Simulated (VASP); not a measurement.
# YSi2 (P6/mmm) in VASP: further runs, part 3 of 4

VASP 6.6.1. The steps go on from the part before.

### Step 5. Single point, PBEsol (21.57 Å³/atom)

INCAR reads:

```
ALGO     = Normal         # electronic algorithm
EDIFF    = 1E-6           # SCF threshold, eV
ENCUT    = 520            # plane-wave cutoff, eV
GGA      = PS             # functional
ISIF     = 2              # what is computed and relaxed
ISMEAR   = 1              # smearing method
LASPH    = T              # aspherical terms in the spheres
LCHARG   = T              # write CHGCAR
LELF     = T              # ELF
LREAL    = F              # projectors in reciprocal space
LVHAR    = T            
LWAVE    = F              # write WAVECAR
NBANDS   = 16             # bands
NELM     = 60             # most SCF steps
PREC     = Accurate       # precision mode
SIGMA    = 0.35           # smearing width, eV
```

KPOINTS reads:

```
k-points
0
Gamma
  12 12 12
```

POSCAR reads:

```
YSi2
1.0
    4.2258595186      0.0000000000      0.0000000000
   -2.1129297593      3.6597016959      0.0000000000
    0.0000000000      0.0000000000      4.1836009234
Y Si
1 2
Direct
    0.0000000000      0.0000000000      0.0000000000
    0.3333333333      0.6666666667      0.5000000000
    0.6666666667      0.3333333333      0.5000000000
```

Potentials or basis: VASP PAW PBE potentials, release 64 (Y_sv, Si).

Started as:

```bash
cat potpaw_PBE.64/Y_sv/POTCAR potpaw_PBE.64/Si/POTCAR > POTCAR
mpirun -np 1 vasp_std > vasp.out
```

OUTCAR:

```text
EDIFF = 1E-6
   ENCUT = 520
   GGA = PS
   ISIF = 2
   ISMEAR = 1
   LASPH = T
   LREAL = F
   NELM = 60
   PREC = Accurate

 ion  position               nearest neighbor table
   1  0.000  0.000  0.000-   2 3.21   3 3.21   2 3.21   3 3.21   2 3.21   2 3.21   3 3.21   3 3.21
                             3 3.21   3 3.21   2 3.21   2 3.21
   2  0.333  0.667  0.500-   3 2.44   3 2.44   3 2.44   1 3.21   1 3.21   1 3.21   1 3.21   1 3.21
                             1 3.21
   3  0.667  0.333  0.500-   2 2.44   2 2.44   2 2.44   1 3.21   1 3.21   1 3.21   1 3.21   1 3.21
                             1 3.21

  LATTYP: Found a hexagonal cell.
 ALAT       =     4.2258595186
 C/A-ratio  =     0.9900000000

  Lattice vectors:

 A1 = (   4.2258595186,   0.0000000000,   0.0000000000)
 A2 = (  -2.1129297593,   3.6597016959,   0.0000000000)
 A3 = (   0.0000000000,   0.0000000000,   4.1836009234)

Analysis of symmetry for initial positions (statically):
=====================================================================
 Subroutine PRICEL returns:
 Original cell was already a primitive cell.

 Routine SETGRP: Setting up the symmetry group for a
 hexagonal supercell.

 Subroutine GETGRP returns: Found 24 space group operations
 (whereof 24 operations were pure point group operations)
 out of a pool of 24 trial point group operations.

The static configuration has the point symmetry D_6h.

Analysis of symmetry for dynamics (positions and initial velocities):
=====================================================================
 Subroutine PRICEL returns:
 Original cell was already a primitive cell.

 Routine SETGRP: Setting up the symmetry group for a
 hexagonal supercell.

 Subroutine GETGRP returns: Found 24 space group operations
 (whereof 24 operations were pure point group operations)
 out of a pool of 24 trial point group operations.

The dynamic configuration has the point symmetry D_6h.

 Subroutine INISYM returns: Found 24 space group operations
 (whereof 24 operations are pure point group operations),
 and found     1 'primitive' translations

----------------------------------------------------------------------------------------

                                     Primitive cell

  volume of cell :      64.7010

  direct lattice vectors                    reciprocal lattice vectors
     4.225859519  0.000000000  0.000000000     0.236638250  0.136623157  0.000000000
    -2.112929759  3.659701696  0.000000000     0.000000000  0.273246314  0.000000000
     0.000000000  0.000000000  4.183600923     0.000000000  0.000000000  0.239028535

  length of vectors
     4.225859519  4.225859519  4.183600923     0.273246314  0.273246314  0.239028535

  position of ions in fractional coordinates (direct lattice)
     0.000000000  0.000000000  0.000000000
     0.333333333  0.666666667  0.500000000
     0.666666667  0.333333333  0.500000000

  ion indices of the primitive-cell ions
   primitive index   ion index
                 1           1
                 2           2
                 3           3

----------------------------------------------------------------------------------------

 KPOINTS: k-points

Automatic generation of k-mesh.
 Grid dimensions read from file:
 generate k-points for:   12   12   12

 Generating k-lattice:

  Cartesian coordinates                     Fractional coordinates (reciprocal lattice)
     0.019719854  0.011385263  0.000000000     0.083333333  0.000000000  0.000000000
     0.000000000  0.022770526  0.000000000     0.000000000  0.083333333  0.000000000
     0.000000000  0.000000000  0.019919045     0.000000000  0.000000000  0.083333333

  Length of vectors
     0.022770526  0.022770526  0.019919045

  Shift w.r.t. Gamma in fractional coordinates (k-lattice)
     0.000000000  0.000000000  0.000000000

 Subroutine IBZKPT returns following result:
 ===========================================

 Found    133 irreducible k-points:

 Following reciprocal coordinates:
            Coordinates               Weight
  0.000000  0.000000  0.000000      1.000000
  0.083333  0.000000  0.000000      6.000000
  0.166667  0.000000  0.000000      6.000000
  0.250000 -0.000000  0.000000      6.000000
  0.333333 -0.000000  0.000000      6.000000
  0.416667  0.000000  0.000000      6.000000
[... 16 lines left out ...]
  0.250000 -0.000000  0.083333     12.000000
  0.333333 -0.000000  0.083333     12.000000
 [... further k-points ...]
   k-points           NKPTS =    133   k-points in BZ     NKDIM =    133   number of bands    NBANDS=     16
   number of dos      NEDOS =    301   number of ions     NIONS =      3
   total plane-waves  NPLWV =  32768
   dimension x,y,z NGX =    32 NGY =   32 NGZ =   32
   dimension x,y,z NGXF=    64 NGYF=   64 NGZF=   64
   ions per type =               1   2
   NGX,Y,Z   is equivalent  to a cutoff of  12.59, 12.59, 12.72 a.u.
   NGXF,Y,Z  is equivalent  to a cutoff of  25.18, 25.18, 25.43 a.u.
 SYSTEM =  unknown system
   PREC   = accura    normal or accurate (medium, high low for compatibility)
   ISTART =      0    job   : 0-new  1-cont  2-samecut
   ICHARG =      2    charge: 1-file 2-atom 10-const
   ISPIN  =      1    spin polarized calculation?
   LNONCOLLINEAR =      F non collinear calculations
   LSORBIT =      F    spin-orbit coupling
   LASPH  =      T    aspherical Exc in radial PAW
   ENCUT  =  520.0 eV  38.22 Ry    6.18 a.u.   7.86  7.86  7.78*2*pi/ulx,y,z
   NELM   =     60;   NELMIN=  2; NELMDL= -5     # of ELM steps
   EDIFF  = 0.1E-05   stopping-criterion for ELM
   LREAL  =      F    real-space projection
   EDIFFG = 0.1E-04   stopping-criterion for IOM
   NSW    =      0    number of steps for IOM
   IBRION =     -1    ionic relax: 0-MD 1-quasi-New 2-CG
   NFREE  =      0    steps in history (QN), initial steepest desc. (CG)
   ISIF   =      2    stress and relaxation
   ISYM   =      2    0-nonsym 1-usesym 2-fastsym
   POTIM  = 0.5000    time-step for ionic-motion
   TEBEG  =    0.0;   TEEND  =   0.0 temperature during run
   PSTRESS=    0.0 pullay stress
   NELECT =      19.0000    total number of electrons
   NUPDOWN=      -1.0000    fix difference up-down
   EMIN   =  10.00;   EMAX   =-10.00  energy-range for DOS
   EFERMI =   0.00;   METHOD = LEGACY
   ISMEAR =     1;   SIGMA  =   0.35  broadening in eV -4-tet -1-fermi 0-gaus
   EFERMI_NEDOS =   21; number of points for ismear=-14 and -15
   IALGO  =     38    algorithm
   IMIX   =      4    mixing-type and parameters
     AMIX     =   0.40;   BMIX     =  1.00
     AMIX_MAG =   1.60;   BMIX_MAG =  1.00
  volume/ion in A,a.u.               =      21.57       145.54
  Fermi-wavevector in a.u.,A,eV,Ry     =   1.088151  2.056307 16.110276  1.184072
  Thomas-Fermi vector in A             =   2.224326
   LORBIT       =      0    0 simple, 1 ext, 2 COOP (PROOUT), +10 PAW based schemes
   GGA     = PS    functional components
   LHFCALC =     F    Hartree Fock is set to
   AEXX    =    0.0000 exact exchange contribution
   IVDW    =     0    specifies the selected vdW correction
   LEPSILON=     F    determine dielectric tensor
   LRPA    =     F    only Hartree local field effects (RPA)
 non-spin polarized calculation
 Methfessel and Paxton  Order N= 1 SIGMA  =   0.35
  energy-cutoff  :      520.00
  volume of cell :       64.70
 maximum number of plane-waves:      1758
 NGX is ok and might be reduce to    32
   NGX = 15   NGY = 15   NGZ = 15

 number of electron      19.0000000 magnetization

 Free energy of the ion-electron system (eV)
  ---------------------------------------------------
  ext. energy  EPLUGINS =         0.00000000
  ---------------------------------------------------
  free energy    TOTEN  =       -19.85893515 eV

  energy without entropy =      -19.85624144  energy(sigma->0) =      -19.85803724

 E-fermi :   5.9372     XC(G=0): -10.1533

 val. band max:        5.9369255230   @ k =   0.1667   0.0833   0.3333
 cond. band min:       5.9422059976   @ k =   0.2500   0.2500   0.0000
 fundamental gap:      0.0052804746
 Fermi energy:         5.9372122862

 k-point     1 :       0.0000    0.0000    0.0000
  band No.  band energies     occupation
      1     -37.1032      2.00000
      2     -17.0733      2.00000
      3     -17.0733      2.00000
      4     -17.0732      2.00000
      5      -5.4785      2.00000
      6       2.9041      2.00000
[... 8 lines left out ...]
     15       9.1129     -0.00000
     16       9.1214     -0.00000
[... 419 lines left out ...]
 k-point    24 :       0.3333   -0.0000    0.0833
  band No.  band energies     occupation
      1     -37.0992      2.00000
      2     -17.1492      2.00000
      3     -17.0904      2.00000
      4     -17.0675      2.00000
      5      -4.2871      2.00000
      6      -0.9016      2.00000
[... 8 lines left out ...]
     15       9.7053     -0.00000
     16      10.4705     -0.00000

 [... further k-points ...]
[... 5 lines left out ...]
  --------------------------------------------------------------------------------------
  -------------------------------------------------------------------------------------
  Total       -3.7695313     -3.7695313     -4.2290996      0.0000000      0.0000000      0.0000000
  in kB      -93.3441141    -93.3441141   -104.7243077      0.0000000      0.0000000      0.0000000
  external PRESSURE =     -97.1375119 kB  Pullay stress =       0.0000000 kB

 VOLUME and BASIS-vectors are now :
 -----------------------------------------------------------------------------
  energy-cutoff  :      520.00
  volume of cell :       64.70
      direct lattice vectors                 reciprocal lattice vectors
     4.225859519  0.000000000  0.000000000     0.236638250  0.136623157  0.000000000
    -2.112929759  3.659701696  0.000000000     0.000000000  0.273246314  0.000000000
     0.000000000  0.000000000  4.183600923     0.000000000  0.000000000  0.239028535

 POSITION                                       TOTAL-FORCE (eV/Angst)
 -----------------------------------------------------------------------------------
      0.00000      0.00000      0.00000        -0.000000      0.000000      0.000000
     -0.00000      2.43980      2.09180         0.000000      0.000000      0.000000
      2.11293      1.21990      2.09180         0.000000      0.000000      0.000000
 -----------------------------------------------------------------------------------
    total drift:                                0.000000     -0.000000      0.000000

  FREE ENERGIE OF THE ION-ELECTRON SYSTEM (eV)
  ---------------------------------------------------
  free  energy   TOTEN  =       -19.8589351491 eV

  energy  without entropy=      -19.8562414356  energy(sigma->0) =      -19.85803724
```

It took 43 s on 1 thread of Intel Xeon 6975P-C (Granite Rapids), shared host; peak memory 0.29 GiB.

What came out:

```yaml
Free_energy: -19.8589 eV
Pressure: -9.7 GPa
Band_gap_on_the_k_mesh: zero (an odd number of electrons rules out a gap without spin polarisation)
```

Caveat: the cell stands under tension; so wide a smearing shifts energies and pressures; the PAW data sets were made with another functional, which shifts forces and pressure a little.

(Part 3 of 4 ends here.)
